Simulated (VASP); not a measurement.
# NaGeO3 (Pmm2) in VASP: further runs, part 2 of 2

VASP 6.6.1.

### 3 Relaxation of the atoms, PBEsol

INCAR reads:

```
SYSTEM = NaGeO3
ALGO = Normal
EDIFF = 1E-6
EDIFFG = -0.02
ENCUT = 520
GGA = PS
IBRION = 2
ISIF = 2
ISMEAR = 0
LASPH = .True.
LCHARG = .False.
LREAL = .False.
LWAVE = .False.
NELM = 80
NSW = 100
PREC = Accurate
SIGMA = 0.1
```

KPOINTS reads:

```
k-points
0
Gamma
  4 4 4
  0 0 0
```

POSCAR reads:

```
NaGeO3
1.0
    3.7647630000      0.0000000000      0.0000000000
    0.0000000000      3.7647630000      0.0000000000
    0.0000000000      0.0000000000      3.7647630000
Na Ge O
1 1 3
Selective dynamics
Direct
    0.0000000000      0.0000000000      0.0000000000  T T T
    0.5000000000      0.5000000000      0.5000000000  T T T
    0.5000000000      0.5000000000      0.0000000000  T T T
    0.5132810000      0.0000000000      0.5000000000  T T T
    0.0000000000      0.5000000000      0.5000000000  F F F
```

Potentials or basis: VASP PAW PBE potentials, release 64 (Na_pv, Ge_d, O).

Launch:

```console
cat potpaw_PBE.64/Na_pv/POTCAR potpaw_PBE.64/Ge_d/POTCAR potpaw_PBE.64/O/POTCAR > POTCAR
mpirun -np 1 vasp_std > vasp.out
```

OUTCAR:

```text
SYSTEM = NaGeO3
   EDIFF = 1E-6
   EDIFFG = -0.02
   ENCUT = 520
   GGA = PS
   IBRION = 2
   ISIF = 2
   ISMEAR = 0
   LASPH = .True.
   LREAL = .False.
   NELM = 80
   NSW = 100
   PREC = Accurate

 ion  position               nearest neighbor table
   1  0.000  0.000  0.000-
   2  0.500  0.500  0.500-   3 1.88   5 1.88   3 1.88   5 1.88   4 1.88   4 1.88
   3  0.500  0.500  0.000-   2 1.88   2 1.88
   4  0.513  0.000  0.500-   2 1.88   2 1.88
   5  0.000  0.500  0.500-   2 1.88   2 1.88

  LATTYP: Found a simple cubic cell.
 ALAT       =     3.7647630000

  Lattice vectors:

 A1 = (   3.7647630000,   0.0000000000,   0.0000000000)
 A2 = (   0.0000000000,   3.7647630000,   0.0000000000)
 A3 = (   0.0000000000,   0.0000000000,   3.7647630000)

Analysis of symmetry for initial positions (statically):
=====================================================================
 Subroutine PRICEL returns:
 Original cell was already a primitive cell.

 Routine SETGRP: Setting up the symmetry group for a
 simple cubic supercell.

 Subroutine GETGRP returns: Found  4 space group operations
 (whereof  4 operations were pure point group operations)
 out of a pool of 48 trial point group operations.

The static configuration has the point symmetry C_2v.

Analysis of symmetry for dynamics (positions and initial velocities):
=====================================================================
 Subroutine PRICEL returns:
 Original cell was already a primitive cell.

 Routine SETGRP: Setting up the symmetry group for a
 simple cubic supercell.

 Subroutine GETGRP returns: Found  4 space group operations
 (whereof  4 operations were pure point group operations)
 out of a pool of 48 trial point group operations.

The dynamic configuration has the point symmetry C_2v.

Analysis of constrained symmetry for selective dynamics:
=====================================================================
 Subroutine PRICEL returns:
 Original cell was already a primitive cell.

 Routine SETGRP: Setting up the symmetry group for a
 simple cubic supercell.

 Subroutine GETGRP returns: Found  4 space group operations
 (whereof  4 operations were pure point group operations)
 out of a pool of 48 trial point group operations.

The constrained configuration has the point symmetry C_2v.

 Subroutine INISYM returns: Found  4 space group operations
 (whereof  4 operations are pure point group operations),
 and found     1 'primitive' translations

----------------------------------------------------------------------------------------

                                     Primitive cell

  volume of cell :      53.3596

  direct lattice vectors                    reciprocal lattice vectors
     3.764763000  0.000000000  0.000000000     0.265620970  0.000000000  0.000000000
     0.000000000  3.764763000  0.000000000     0.000000000  0.265620970  0.000000000
     0.000000000  0.000000000  3.764763000     0.000000000  0.000000000  0.265620970

  length of vectors
     3.764763000  3.764763000  3.764763000     0.265620970  0.265620970  0.265620970

  position of ions in fractional coordinates (direct lattice)
     0.000000000  0.000000000  0.000000000
     0.500000000  0.500000000  0.500000000
     0.500000000  0.500000000  0.000000000
[... 64 lines left out ...]
   k-points           NKPTS =     27   k-points in BZ     NKDIM =     27   number of bands    NBANDS=     23
   number of dos      NEDOS =    301   number of ions     NIONS =      5
   total plane-waves  NPLWV =  21952
   dimension x,y,z NGX =    28 NGY =   28 NGZ =   28
   dimension x,y,z NGXF=    56 NGYF=   56 NGZF=   56
   ions per type =               1   1   3
   NGX,Y,Z   is equivalent  to a cutoff of  12.36, 12.36, 12.36 a.u.
   NGXF,Y,Z  is equivalent  to a cutoff of  24.73, 24.73, 24.73 a.u.
 SYSTEM =  NaGeO3
   PREC   = accura    normal or accurate (medium, high low for compatibility)
   ISTART =      0    job   : 0-new  1-cont  2-samecut
   ICHARG =      2    charge: 1-file 2-atom 10-const
   ISPIN  =      1    spin polarized calculation?
   LNONCOLLINEAR =      F non collinear calculations
   LSORBIT =      F    spin-orbit coupling
   LASPH  =      T    aspherical Exc in radial PAW
   ENCUT  =  520.0 eV  38.22 Ry    6.18 a.u.   7.00  7.00  7.00*2*pi/ulx,y,z
   NELM   =     80;   NELMIN=  2; NELMDL= -5     # of ELM steps
   EDIFF  = 0.1E-05   stopping-criterion for ELM
   LREAL  =      F    real-space projection
   EDIFFG = -.2E-01   stopping-criterion for IOM
   NSW    =    100    number of steps for IOM
   IBRION =      2    ionic relax: 0-MD 1-quasi-New 2-CG
   NFREE  =      1    steps in history (QN), initial steepest desc. (CG)
   ISIF   =      2    stress and relaxation
   ISYM   =      2    0-nonsym 1-usesym 2-fastsym
   POTIM  = 0.5000    time-step for ionic-motion
   TEBEG  =    0.0;   TEEND  =   0.0 temperature during run
   PSTRESS=    0.0 pullay stress
   NELECT =      39.0000    total number of electrons
   NUPDOWN=      -1.0000    fix difference up-down
   EMIN   =  10.00;   EMAX   =-10.00  energy-range for DOS
   EFERMI =   0.00;   METHOD = LEGACY
   ISMEAR =     0;   SIGMA  =   0.10  broadening in eV -4-tet -1-fermi 0-gaus
   EFERMI_NEDOS =   21; number of points for ismear=-14 and -15
   IALGO  =     38    algorithm
   IMIX   =      4    mixing-type and parameters
     AMIX     =   0.40;   BMIX     =  1.00
     AMIX_MAG =   1.60;   BMIX_MAG =  1.00
  volume/ion in A,a.u.               =      10.67        72.02
  Fermi-wavevector in a.u.,A,eV,Ry     =   1.474661  2.786704 29.587552  2.174624
  Thomas-Fermi vector in A             =   2.589405
   LORBIT       =      0    0 simple, 1 ext, 2 COOP (PROOUT), +10 PAW based schemes
   GGA     = PS    functional components
   LHFCALC =     F    Hartree Fock is set to
   AEXX    =    0.0000 exact exchange contribution
   IVDW    =     0    specifies the selected vdW correction
   LEPSILON=     F    determine dielectric tensor
   LRPA    =     F    only Hartree local field effects (RPA)
 conjugate gradient relaxation of ions
 non-spin polarized calculation
 Gauss-broadening in eV      SIGMA  =   0.10
  energy-cutoff  :      520.00
  volume of cell :       53.36
 maximum number of plane-waves:      1472
   NGX = 13   NGY = 13   NGZ = 13

--------------------------------------- Ionic step        1  -------------------------------------------

 number of electron      38.9999919 magnetization

 Free energy of the ion-electron system (eV)
  ---------------------------------------------------
  ext. energy  EPLUGINS =         0.00000000
  ---------------------------------------------------
  free energy    TOTEN  =       -28.68870593 eV

  energy without entropy =      -28.66387960  energy(sigma->0) =      -28.67629277

------------------------ aborting loop because EDIFF is reached ----------------------------------------

  FORCE on cell =-STRESS in cart. coord.  units (eV):
  Direction    XX          YY          ZZ          XY          YZ          ZX
  --------------------------------------------------------------------------------------
  -------------------------------------------------------------------------------------
  Total       -1.4020430     -1.4160043     -1.4021813      0.0000000      0.0000000      0.0000000
  in kB      -42.0977605    -42.5169630    -42.1019118      0.0000000      0.0000000      0.0000000
  external PRESSURE =     -42.2388784 kB  Pullay stress =       0.0000000 kB
[... 182 lines left out ...]
--------------------------------------- Ionic step        6  -------------------------------------------

 number of electron      38.9999919 magnetization

 Free energy of the ion-electron system (eV)
  ---------------------------------------------------
  ext. energy  EPLUGINS =         0.00000000
  ---------------------------------------------------
  free energy    TOTEN  =       -28.69238665 eV

  energy without entropy =      -28.66754318  energy(sigma->0) =      -28.67996492

 E-fermi :   2.4986     XC(G=0): -11.1123

 val. band max:        2.4867251421   @ k =   0.0000   0.5000   0.2500
 cond. band min:       2.6308723224   @ k =   0.5000   0.2500   0.2500
 fundamental gap:      0.1441471803
 Fermi energy:         2.4985697053

 k-point     1 :       0.0000    0.0000    0.0000
  band No.  band energies     occupation
      1     -21.2051      2.00000
      2     -21.2050      2.00000
      3     -20.8531      2.00000
      4     -20.8531      2.00000
      5     -20.8531      2.00000
      6     -18.2369      2.00000
[... 613 lines left out ...]
     22      11.5502      0.00000
     23      11.5504      0.00000

 [... further k-points ...]

------------------------ aborting loop because EDIFF is reached ----------------------------------------

  FORCE on cell =-STRESS in cart. coord.  units (eV):
  Direction    XX          YY          ZZ          XY          YZ          ZX
  --------------------------------------------------------------------------------------
  -------------------------------------------------------------------------------------
  Total       -1.4040238     -1.3735749     -1.3869244      0.0000000      0.0000000      0.0000000
  in kB      -42.1572360    -41.2429754    -41.6438091      0.0000000      0.0000000      0.0000000
  external PRESSURE =     -41.6813402 kB  Pullay stress =       0.0000000 kB
[... 20 lines left out ...]
  FREE ENERGIE OF THE ION-ELECTRON SYSTEM (eV)
  ---------------------------------------------------
  free  energy   TOTEN  =       -28.6923866530 eV

  energy  without entropy=      -28.6675431814  energy(sigma->0) =      -28.67996492

 reached required accuracy - stopping structural energy minimisation
```

Wall time 77 s (1 thread of Intel Xeon Platinum 8375C at 2.90GHz (Ice Lake), shared host); peak memory 0.17 GiB.

What came out:

| Property | Result |
| --- | --- |
| Free energy | -28.6924 eV |
| Energy gained by relaxing | 0.7 meV/atom |
| Ionic steps | 6 |
| Pressure after relaxing | -4.2 GPa |
| Band gap on the k mesh | zero (an odd number of electrons rules out a gap without spin polarisation) |

Step by step:
| step | energy change (eV) | largest force on free atoms (eV/Å) | pressure (GPa) |
| --- | --- | --- | --- |
| 1 | 0.0000 | 0.1492 | -4.22 |
| 2 | -0.0010 | 0.1275 | -4.16 |
| 3 | -0.0031 | 0.0610 | -4.17 |
| 4 | -0.0027 | 0.0696 | -4.18 |
| 5 | -0.0036 | 0.0200 | -4.17 |
| 6 | -0.0037 | 0.0136 | -4.17 |

Final structure:
```
CELL_PARAMETERS angstrom
3.76476 0.00000 0.00000
0.00000 3.76476 0.00000
0.00000 0.00000 3.76476
ATOMIC_POSITIONS crystal
Na 0.99967 0.00000 0.00000
Ge 0.50014 0.50000 0.50000
O 0.49881 0.50000 0.00000
O 0.50032 0.00000 0.50000
O 0.00000 0.50000 0.50000
```

Levels at points of the mesh, in eV from the Fermi level:
| k point | band 16 | band 17 | band 18 | band 19 | band 20 | band 21 | band 22 | band 23 |
| --- | --- | --- | --- | --- | --- | --- | --- | --- |
| (0.00, 0.00, 0.00) | -0.64 | -0.64 | -0.55 | -0.55 | -0.55 | 1.23 | 6.52 | 12.35 |
| (0.50, 0.00, 0.00) | -1.34 | -1.34 | -1.08 | -0.58 | -0.58 | 5.68 | 9.56 | 10.13 |
| (0.00, 0.50, 0.00) | -1.34 | -1.34 | -1.08 | -0.58 | -0.58 | 5.68 | 9.56 | 10.13 |
| (0.00, 0.00, 0.50) | -1.34 | -1.34 | -1.08 | -0.58 | -0.58 | 5.68 | 9.56 | 10.13 |
| (0.50, 0.50, 0.00) | -1.75 | -1.32 | -1.32 | -1.26 | 0.56 | 8.36 | 9.77 | 9.77 |
| (0.00, 0.50, 0.50) | -1.75 | -1.32 | -1.32 | -1.26 | 0.56 | 8.36 | 9.77 | 9.77 |
| (0.50, 0.00, 0.50) | -1.75 | -1.32 | -1.32 | -1.26 | 0.56 | 8.36 | 9.77 | 9.77 |
| (0.50, 0.50, 0.50) | -1.24 | -1.24 | 0.58 | 0.58 | 0.58 | 8.37 | 8.37 | 8.37 |

Caveat: the k points lie up to 0.42 Å⁻¹ apart, too coarse for converged energies and pressures of a metal; the PAW data sets were made with another functional, which shifts forces and pressure a little; an odd number of electrons without spin polarisation forces a metal; a magnetic or distorted state may lie lower.
